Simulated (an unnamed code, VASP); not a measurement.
# C in two plane-wave programs

One calculation is typed for both programs; each brings its own data sets and cutoff. How far apart do they land?

Main program and level: unnamed code; plane waves, with VASP 6.6.1 beside it; single point at LDA.

**1. Starting point**

It takes space group C2/m (No. 12, monoclinic). The conventional cell has a = 4.255 Å, b = 2.457 Å, c = 3.765 Å, α = 90.00°, β = 111.49°, γ = 90.00°. C has 3 C at 1.42 Å nearest.

**2. The unnamed code: single point, LDA**

The unnamed code runs on its default PAW (the set named soft_2) files.

A single point gives forces, pressure and levels at one fixed geometry, so differences don't come from the geometry; what else differs is listed under the comparison.

Contents of input.yaml:

```yaml
crystal:
  lattice:
    - [3.5063899381, 1.22828244, -3.5028300786]
    - [-0.7482506763, -3.68484732, -3.5028300786]
    - [-2.8755709835, 2.45656488, -3.5028300786]
  atoms:
    - { symbol: C, position: [0.9762277871, 0.4047916586, 0.6190735943] }
    - { symbol: C, position: [0.4047992157, 0.1190773729, 0.4762164514] }
    - { symbol: C, position: [0.8333706443, 0.8333630871, 0.3333593086] }
    - { symbol: C, position: [0.2619420729, 0.5476488014, 0.1905021657] }
    - { symbol: C, position: [0.6905135014, 0.2619345157, 0.0476450229] }
    - { symbol: C, position: [0.11908493, 0.97622023, 0.90478788] }
    - { symbol: C, position: [0.5476563586, 0.6905059443, 0.7619307371] }
    - { symbol: C, position: [0.0237722129, 0.5952083414, 0.3809264057] }
    - { symbol: C, position: [0.4523436414, 0.3094940557, 0.2380692629] }
    - { symbol: C, position: [0.88091507, 0.02377977, 0.09521212] }
    - { symbol: C, position: [0.3094864986, 0.7380654843, 0.9523549771] }
    - { symbol: C, position: [0.7380579271, 0.4523511986, 0.8094978343] }
    - { symbol: C, position: [0.1666293557, 0.1666369129, 0.6666406914] }
    - { symbol: C, position: [0.5952007843, 0.8809226271, 0.5237835486] }
hamiltonian:
  xc: lda
  pseudopotentials: { kind: paw }
kpoints:
  mp_grid: { grid: [3, 3, 3] }
scf:
  occupations: { method: gaussian, width: 0.05 }
  n_extra_bands: 7
output:
  forces: true
  stress: true
  eigenvalues: true
```

On the command line:

```console
$ dft run input.yaml --threads 4 --pin off --max-ram 9216MiB --backend cpu --events-out ev --progress --plain --runs-dir out
```

Numbers of over 12 decimals in the logs are rounded to 6 here.

Log:

```text
scf.n_extra_bands = 7 over 28 filled bands (N_el = 56.0): the run solves 35 bands
Engine: dft, aarch64-unknown-linux-gnu
Pseudopotentials: kind: paw
Pseudopotential: C, paw, valence charge 4, recommended cutoff 420 eV (normal), C.paw
Functional definition: SPW92
  exchange = slater_x
  correlation = pw_c
Crystal: 14 atoms, lattice volume = 128.138 Å³
Basis set: ecut = 420 eV, 2521 PW (Γ)
Bands: 35, of which v1, the nominal top of the filled ones, is band 28 counted from 1 (27 counted from 0)
Symmetry: 14 space group operations
Space group: C2/m (ITA 12), of the structure as read, at distance tolerance 5.0e-5 Å
k-points: 14 of 27
Non-local potential: C, projectors of the file, l = 0: 2, l = 1: 2, l = 2: 1
PAW form: soft (Blöchl's): semilocal exchange-correlation on the pseudo side does not see the compensation charge
PAW frozen core: C, regenerated for the run's functional, and the local potential with it (the file was generated under x = pbe(κ = 0.804, μ = 0.219515), c = pbe(β = 0.066725))
PAW one-centre angular grid: C, 110 points (default); XC on 64 Gauss nodes
Initial density: superposition of atomic densities (neutral atoms: chi_scale 0, normalization atom), corrected by the library's trained network
Initial wavefunctions: pseudopotential atomic-orbital guess
Functional: x = slater, c = lda
SCF iter   1: F=—  HF=-3401.637833 eV  |F-HF|=—  |Δ(HF+E_count)|=         —  Δρ=5.97e-3  dr2=1.46e-2  ethr=1.77e-3  ⟨swp⟩=13.4  Hψ=2832  notcnv=0
preconditioner: auto → Resta (q_TF=auto, 2.377 Å⁻¹)  ε∞=4.5  [insulator: Δε(μ)=0.491 eV  Ē_g=13.205 eV  σ=0.050 eV  W_gap=1.00  n_scr=26 (ndim 8)  ℏωp=24.5 eV  f_vac=0.022  D(μ)=0.00/eV (n_scr^D=0)  ε∞_Penn≈4.5]
SCF iter   2: F=—  HF=-3401.635338 eV  |F-HF|=—  |Δ(HF+E_count)|=   2.49e-3  Δρ=3.25e-3  dr2=4.70e-3  ethr=2.61e-5  ⟨swp⟩=2.0  Hψ=788  notcnv=0  defer=7
SCF iter   3: F=—  HF=-3401.634317 eV  |F-HF|=—  |Δ(HF+E_count)|=   1.02e-3  Δρ=2.10e-4  dr2=6.77e-5  ethr=8.39e-6  ⟨swp⟩=2.1  Hψ=706  notcnv=0  defer=7
SCF iter   4: F=—  HF=-3401.634330 eV  |F-HF|=—  |Δ(HF+E_count)|=   1.21e-5  Δρ=5.32e-5  dr2=4.09e-6  ethr=1.21e-7  ⟨swp⟩=2.2  Hψ=855  notcnv=0  defer=7
SCF iter   5: F=—  HF=-3401.634330 eV  |F-HF|=—  |Δ(HF+E_count)|=   6.94e-7  Δρ=2.07e-5  dr2=5.23e-7  ethr=7.31e-9  ⟨swp⟩=2.6  Hψ=831  notcnv=0  defer=7
SCF iter   6: F=-3401.634330 eV  HF=-3401.634330 eV  |F-HF|=4.86e-10  |Δ(HF+E_count)|=   1.77e-8  Δρ=1.98e-6  dr2=4.80e-9  ethr=1.79e-10  ⟨swp⟩=10.7  Hψ=2013  notcnv=0
SCF 1 converged in 6 iterations: F = -3401.634330 eV  dr2 = 4.80e-9
  greatest PAW one-centre occupation: 0.667 electrons in one spin orbital (limit 2), on the C atom at site 13 (counted from 0), in its partial waves of l = 0
SCF converged after 6 iterations
Free energy (F): -3401.634330 eV
Harris-Foulkes:  -3401.634330 eV  (|F-HF|=4.86e-10)
Internal energy: -3401.634330 eV  (E = F + TS)
E sigma→0 (E₀):  -3401.634330 eV
Fermi energy:    6.305836 eV
--- Per-component energies (eV) ---
  E_band       = -156.085345
  E_kinetic    = 1274.954234
  E_local      = -2323.347806  (includes V_loc(G=0)·N_el)
  E_nonlocal   = 398.416727
  E_hartree    = 714.485343
  E_xc         = -665.449003
  E_vxc        = -827.325947  (∫ρ·V_xc dr)
  E_paw        = -1286.810787  (= ΣΔE_a)
  E_vpaw       = -107.755729  (= ΣTr[D̂ρ^β])
  E_aug_tail   = 0.000134  (compensation charges beyond the density's cutoff)
  E_ewald      = -1514.762828
  E_core_change = 0.879655  (= ΣΔE_core)
  E_smearing   = -0.000000  (= −TS)
  E_closure    = 0.000000  (closes the sum)
  Σ components = -3401.634330   (vs F -3401.634330, Δ=0.00e0)
--- Forces (eV/Å), atoms counted from 1 ---
  atom   1  C      0.00312433     0.00039667    -0.02818921
  atom   2  C      0.00312433     0.00039667    -0.02818921
  atom   3  C      0.00312433     0.00039667    -0.02818921
  atom   4  C      0.00312433     0.00039667    -0.02818921
  atom   5  C      0.00312433     0.00039667    -0.02818921
  atom   6  C      0.00312433     0.00039667    -0.02818921
  atom   7  C      0.00312433     0.00039667    -0.02818921
  atom   8  C     -0.00312433    -0.00039667     0.02818921
  atom   9  C     -0.00312433    -0.00039667     0.02818921
  atom  10  C     -0.00312433    -0.00039667     0.02818921
  atom  11  C     -0.00312433    -0.00039667     0.02818921
  atom  12  C     -0.00312433    -0.00039667     0.02818921
  atom  13  C     -0.00312433    -0.00039667     0.02818921
  atom  14  C     -0.00312433    -0.00039667     0.02818921
  max |Σ_I F_I| component: 3.82e-17 eV/Å
--- Stress (GPa, compression-positive) ---
       -5.242420      -0.003846      -0.048883
       -0.003846      -5.434579      -0.000781
       -0.048884      -0.000781      -1.562352
  P = ⅓ Tr σ = -4.0798 GPa (-40.798 kbar)
--- Band table (eV; the first three rows and the last of 14) ---
  k-point 0: bands = [... 24 lower, 2.1259, 2.1259, 3.2993, 3.3025, 9.8148, 10.5944, 10.5944, 10.5977, ... 3 higher]
  k-point 1: bands = [... 24 lower, 2.5320, 3.7728, 4.0170, 4.3348, 7.9373, 8.5267, 8.6509, 10.7804, ... 3 higher]
  k-point 2: bands = [... 24 lower, 2.5328, 3.8212, 3.9925, 4.3261, 7.9112, 8.5137, 8.6972, 10.7920, ... 3 higher]
  k-point 13: bands = [... 24 lower, 2.5180, 3.8785, 4.3723, 4.5170, 7.6037, 8.1110, 8.4891, 10.8588, ... 3 higher]
```

Wall time 1.2 s (4 threads of Arm Neoverse V1, shared host); peak memory 0.41 GiB.

The run ends at a pressure of -4.08 GPa, with forces up to 0.028 eV/Å.

**3. VASP: single point, LDA**

The same cell, functional (in two slightly different forms), mesh and smearing now go to VASP, with its own data sets and cutoff.

Lines of VASP's logs that name or quote its potential files are left out.

Contents of INCAR:

```
SYSTEM = C
PREC = Accurate
ENCUT = 400
EDIFF = 1E-05
NELM = 100
ISMEAR = 0
SIGMA = 0.05
LREAL = .FALSE.
ALGO = Normal
GGA = CA
NBANDS = 42
LWAVE = .FALSE.
LCHARG = .FALSE.
KPAR = 2
NCORE = 4
ICORELEVEL = 1
```

Contents of POSCAR:

```
C
1.0
    3.5063899381      1.2282824400     -3.5028300786
   -0.7482506763     -3.6848473200     -3.5028300786
   -2.8755709835      2.4565648800     -3.5028300786
C C
1 13
Direct
    0.9762277871      0.4047916586      0.6190735943
    0.4047992157      0.1190773729      0.4762164514
    0.8333706443      0.8333630871      0.3333593086
    0.2619420729      0.5476488014      0.1905021657
    0.6905135014      0.2619345157      0.0476450229
    0.1190849300      0.9762202300      0.9047878800
    0.5476563586      0.6905059443      0.7619307371
    0.0237722129      0.5952083414      0.3809264057
    0.4523436414      0.3094940557      0.2380692629
    0.8809150700      0.0237797700      0.0952121200
    0.3094864986      0.7380654843      0.9523549771
    0.7380579271      0.4523511986      0.8094978343
    0.1666293557      0.1666369129      0.6666406914
    0.5952007843      0.8809226271      0.5237835486
```

Contents of KPOINTS:

```
Automatic mesh
0
Gamma
3 3 3
0 0 0
```

Potentials, in the order of the species: C and C (PBE family, release 64).

On the command line:

```console
$ mpirun -np 8 vasp_std
```

Log:

```text
[banner, memory and clock lines left out]
running    8 mpi-ranks, on    1 nodes
 distrk:  each k-point on    4 cores,    2 groups
 distr:  one band on    4 cores,    1 groups

 POSCAR found type information on POSCAR C C
 POSCAR found :  2 types and      14 ions
|                                                                             |
|               ----> ADVICE to this user running VASP <----                  |
|                                                                             |
|     You enforced a specific xc type in the INCAR file but a different       |
|     [... a line on the potential file left out ...]
|     I HOPE YOU KNOW WHAT YOU ARE DOING!                                     |
|                                                                             |

 LDA part: xc-table for (Slater(with rela. corr.)+CA(PZ))
 , standard interpolation
 POSCAR, INCAR and KPOINTS ok, starting setup
 FFT: planning ... GRIDC
 FFT: planning ... GRID_SOFT
 FFT: planning ... GRID
 WAVECAR not read
 entering main loop
       N       E                     dE             d eps       ncg     rms          rms(c)
DAV:   1     0.151246623238E+03    0.15125E+03   -0.24129E+04  1176   0.999E+02
DAV:   2    -0.136376632227E+03   -0.28762E+03   -0.27740E+03  1446   0.242E+02
DAV:   3    -0.150699949440E+03   -0.14323E+02   -0.14215E+02  1472   0.541E+01
DAV:   4    -0.150919129075E+03   -0.21918E+00   -0.21882E+00  1576   0.723E+00
DAV:   5    -0.150923859315E+03   -0.47302E-02   -0.47264E-02  1592   0.101E+00    0.169E+01
DAV:   6    -0.143872553375E+03    0.70513E+01   -0.71498E+00  1314   0.984E+00    0.970E+00
DAV:   7    -0.141664595896E+03    0.22080E+01   -0.75172E+00  1360   0.101E+01    0.263E+00
DAV:   8    -0.141671015872E+03   -0.64200E-02   -0.23369E-01  1396   0.182E+00    0.326E-01
DAV:   9    -0.141668072991E+03    0.29429E-02   -0.11011E-02  1460   0.414E-01    0.131E-01
DAV:  10    -0.141668104091E+03   -0.31100E-04   -0.63786E-04  1500   0.102E-01    0.644E-02
DAV:  11    -0.141668096066E+03    0.80250E-05   -0.33047E-05  1272   0.254E-02
   1 F= -.14166810E+03 E0= -.14166810E+03  d E =-.172382E-11
```

Parts of OUTCAR (step 3):

```text
ion  position               nearest neighbor table
   1  0.976  0.405  0.619-   8 1.42  13 1.42  12 1.42
   2  0.405  0.119  0.476-   9 1.42  14 1.42  13 1.42
   3  0.833  0.833  0.333-   8 1.42  10 1.42  14 1.42
   4  0.262  0.548  0.191-   9 1.42  11 1.42   8 1.42
   5  0.691  0.262  0.048-  10 1.42  12 1.42   9 1.42
   6  0.119  0.976  0.905-  11 1.42  13 1.42  10 1.42
   7  0.548  0.691  0.762-  14 1.42  12 1.42  11 1.42
   8  0.024  0.595  0.381-   1 1.42   3 1.42   4 1.42
   9  0.452  0.309  0.238-   2 1.42   4 1.42   5 1.42
  10  0.881  0.024  0.095-   5 1.42   3 1.42   6 1.42
  11  0.309  0.738  0.952-   6 1.42   4 1.42   7 1.42
  12  0.738  0.452  0.809-   7 1.42   5 1.42   1 1.42
  13  0.167  0.167  0.667-   1 1.42   6 1.42   2 1.42
  14  0.595  0.881  0.524-   7 1.42   2 1.42   3 1.42

  LATTYP: Found a triclinic cell.
 ALAT       =     5.1549430696
 B/A-ratio  =     1.2608127775
 C/A-ratio  =     1.6130758173
 COS(alpha) =     0.0015073892
 COS(beta)  =     0.6237852713
 COS(gamma) =     0.6328783324

 Subroutine GETGRP returns: Found  1 space group operations
 (whereof  1 operations were pure point group operations)

The static configuration has the point symmetry C_1 .

 Found     14 irreducible k-points:

   k-points           NKPTS =     14   k-points in BZ     NKDIM =     14   number of bands    NBANDS=     42

   dimension x,y,z NGX =    36 NGY =   36 NGZ =   36
   dimension x,y,z NGXF=    72 NGYF=   72 NGZF=   72

   ENCUT  =  400.0 eV  29.40 Ry    5.42 a.u.   8.33  8.38  8.41*2*pi/ulx,y,z

   NELECT =      56.0000    total number of electrons

 k-points in reciprocal lattice and weights: Automatic mesh
   0.00000000  0.00000000  0.00000000       0.037
   0.33333333  0.00000000  0.00000000       0.074
   0.00000000  0.33333333  0.00000000       0.074
   0.33333333  0.33333333 -0.00000000       0.074
  -0.33333333  0.33333333  0.00000000       0.074
   0.00000000  0.00000000  0.33333333       0.074
   0.33333333  0.00000000  0.33333333       0.074
  -0.33333333  0.00000000  0.33333333       0.074
   0.00000000  0.33333333  0.33333333       0.074
[...]
0.33333333 -0.33333333  0.33333333       0.074
  -0.33333333 -0.33333333  0.33333333       0.074

 the core state eigenenergies are
   1-  1s   -261.6310
   2-  1s   -261.6311
   3-  1s   -261.6314
   4-  1s   -261.6316
   5-  1s   -261.6307
   6-  1s   -261.6313
   7-  1s   -261.6308
   8-  1s   -261.6316
   9-  1s   -261.6311
  10-  1s   -261.6308
  11-  1s   -261.6312
  12-  1s   -261.6308
  13-  1s   -261.6307
  14-  1s   -261.6318

 E-fermi :   4.1225

 k-point     1 :       0.0000    0.0000    0.0000
  band No.  band energies     occupation
    ...
     24      -0.0977      2.00000
     25      -0.0833      2.00000
     26      -0.0833      2.00000
     27       1.0905      2.00000
     28       1.0945      2.00000
     29       7.5941      0.00000
     30       8.4114      0.00000
     31       8.4115      0.00000
     32       8.4145      0.00000
     33       8.4145      0.00000
    ...

 k-point     2 :       0.3333    0.0000    0.0000
  band No.  band energies     occupation
    ...
     24      -0.2395      2.00000
     25       0.3220      2.00000
     26       1.6128      2.00000
     27       1.8428      2.00000
     28       2.1214      2.00000
     29       5.7495      0.00000
     30       6.3387      0.00000
     31       6.5002      0.00000
     32       8.5977      0.00000
     33       9.3184      0.00000
    ...

 k-point     3 :       0.0000    0.3333    0.0000
  band No.  band energies     occupation
    ...
     24      -0.2441      2.00000
     25       0.3238      2.00000
     26       1.6163      2.00000
     27       1.7892      2.00000
     28       2.1220      2.00000
     29       5.7146      0.00000
     30       6.3197      0.00000
     31       6.5027      0.00000
     32       8.5740      0.00000
     33       9.3508      0.00000
    ...

  Total       -4.6020860     -4.7353912     -3.7306699     -0.0084536     -0.0032899     -0.0212378
  in kB      -57.5422818    -59.2090659    -46.6465118     -0.1056992     -0.0411350     -0.2655473
  external PRESSURE =     -54.4659532 kB  Pullay stress =       0.0000000 kB

  energy-cutoff  :      400.00
  volume of cell :      128.14
      direct lattice vectors                 reciprocal lattice vectors
     3.506389938  1.228282440 -3.502830079     0.167883913  0.058153214 -0.097037241
    -0.748250676 -3.684847320 -3.502830079    -0.033576783 -0.174459642 -0.094785930
    -2.875570983  2.456564880 -3.502830079    -0.134307130  0.116306428 -0.093660275

 POSITION                                       TOTAL-FORCE (eV/Angst)
 -----------------------------------------------------------------------------------
      1.33996      1.22828     -7.00599         0.002856      0.000383     -0.027979
     -0.03911      1.22828     -3.50316         0.003294      0.000957     -0.028046
      1.33996     -1.22828     -7.00599         0.002496      0.000933     -0.028077
     -0.03911     -1.22828     -3.50316         0.002605      0.000557     -0.027940
      2.08821      0.00000     -3.50316         0.002816      0.000334     -0.028163
     -2.91468     -1.22828     -7.00599         0.002829      0.001130     -0.028033
     -0.78736     -0.00000     -7.00599         0.002826      0.000167     -0.028148
     -1.45739     -1.22828     -3.50250        -0.002471     -0.000822      0.028036
      0.66993      0.00000     -3.50250        -0.002939     -0.000812      0.028037
      2.79725      1.22828     -3.50250        -0.002570     -0.000344      0.028031
     -2.20564     -0.00000     -7.00533        -0.003484     -0.000495      0.028175
     -0.07832      1.22828     -7.00533        -0.002771     -0.000641      0.028103
     -1.45739      1.22828     -3.50250        -0.002872     -0.000556      0.028115
     -0.07832     -1.22828     -7.00533        -0.002616     -0.000790      0.027891
 -----------------------------------------------------------------------------------
    total drift:                               -0.000100     -0.000116     -0.000253

  FREE ENERGIE OF THE ION-ELECTRON SYSTEM (eV)
  ---------------------------------------------------
  free  energy   TOTEN  =      -141.6680960659 eV

  energy  without entropy=     -141.6680960659  energy(sigma->0) =     -141.66809607

[... 3 further parts left out ...]
```

The gap is read on the k-mesh alone, so it is an upper bound where the band edges lie off the mesh. These are scalar-relativistic Kohn-Sham levels of the ground state, with no core hole, so they are not binding energies. The PAW data sets were made with PBE, though LDA sets exist; this is a small mismatch.

**4. Comparison**

Known differences besides the PAW data sets themselves: the two LDA forms differ slightly; the cutoff is 420 eV in the unnamed code and 400 eV in VASP; the unnamed code makes its cores anew for this functional, VASP keeps those of its PBE data sets. Total energies have different zeros and are not compared.

Compared:

```tsv
quantity	unnamed code	VASP	difference
pressure (GPa)	-4.08	-5.45	+1.37
gap on the k mesh (eV)	0.492	0.492	0.000
```

The unnamed code's pressure holds a Pulay correction of 0.68 GPa; VASP's holds none.

**5. Further runs**

The difference is large enough to ask for its cause, so further runs change the set-up of one program at a time, as the table lists.

```tsv
run	difference in pressure (GPa)
as above	1.4
cores kept as stored, as VASP does, whose cores stay as stored	1.8
The unnamed code's larger PAW set (cutoff 800 eV)	1.4
norm-conserving potentials (cutoff 1116 eV)	2.6
```

Wall times of the further runs, in the table's order: the unnamed code 1.2 s, the unnamed code 6.2 s and the unnamed code 5.6 s, on 4 threads of Arm Neoverse V1, shared host.

**6. Outcome**

```
difference in pressure (single point, LDA) : 1.4 GPa
```

What this shows: The difference in pressure is 1.4 GPa (single point, LDA), beyond the 1 GPa picked in this series as the mark of a large difference. For single point, LDA: no further run halves the difference in pressure; only the unnamed code's side was varied. How closely two codes agree says nothing of how well the functional describes the real material.

[Lines on the potential files, build, host, timing and source positions are cut from VASP's logs without a mark.]

[Logs are printed without paths, hosts, clocks, repeated set-up lines and the standing remarks that a program may print on its own settings, such as how far it seeks lower states.]

[Hosts, paths, dates, database ids (printed as entryN), source tags and the programs' standing remarks are cut or masked in the printed files.]
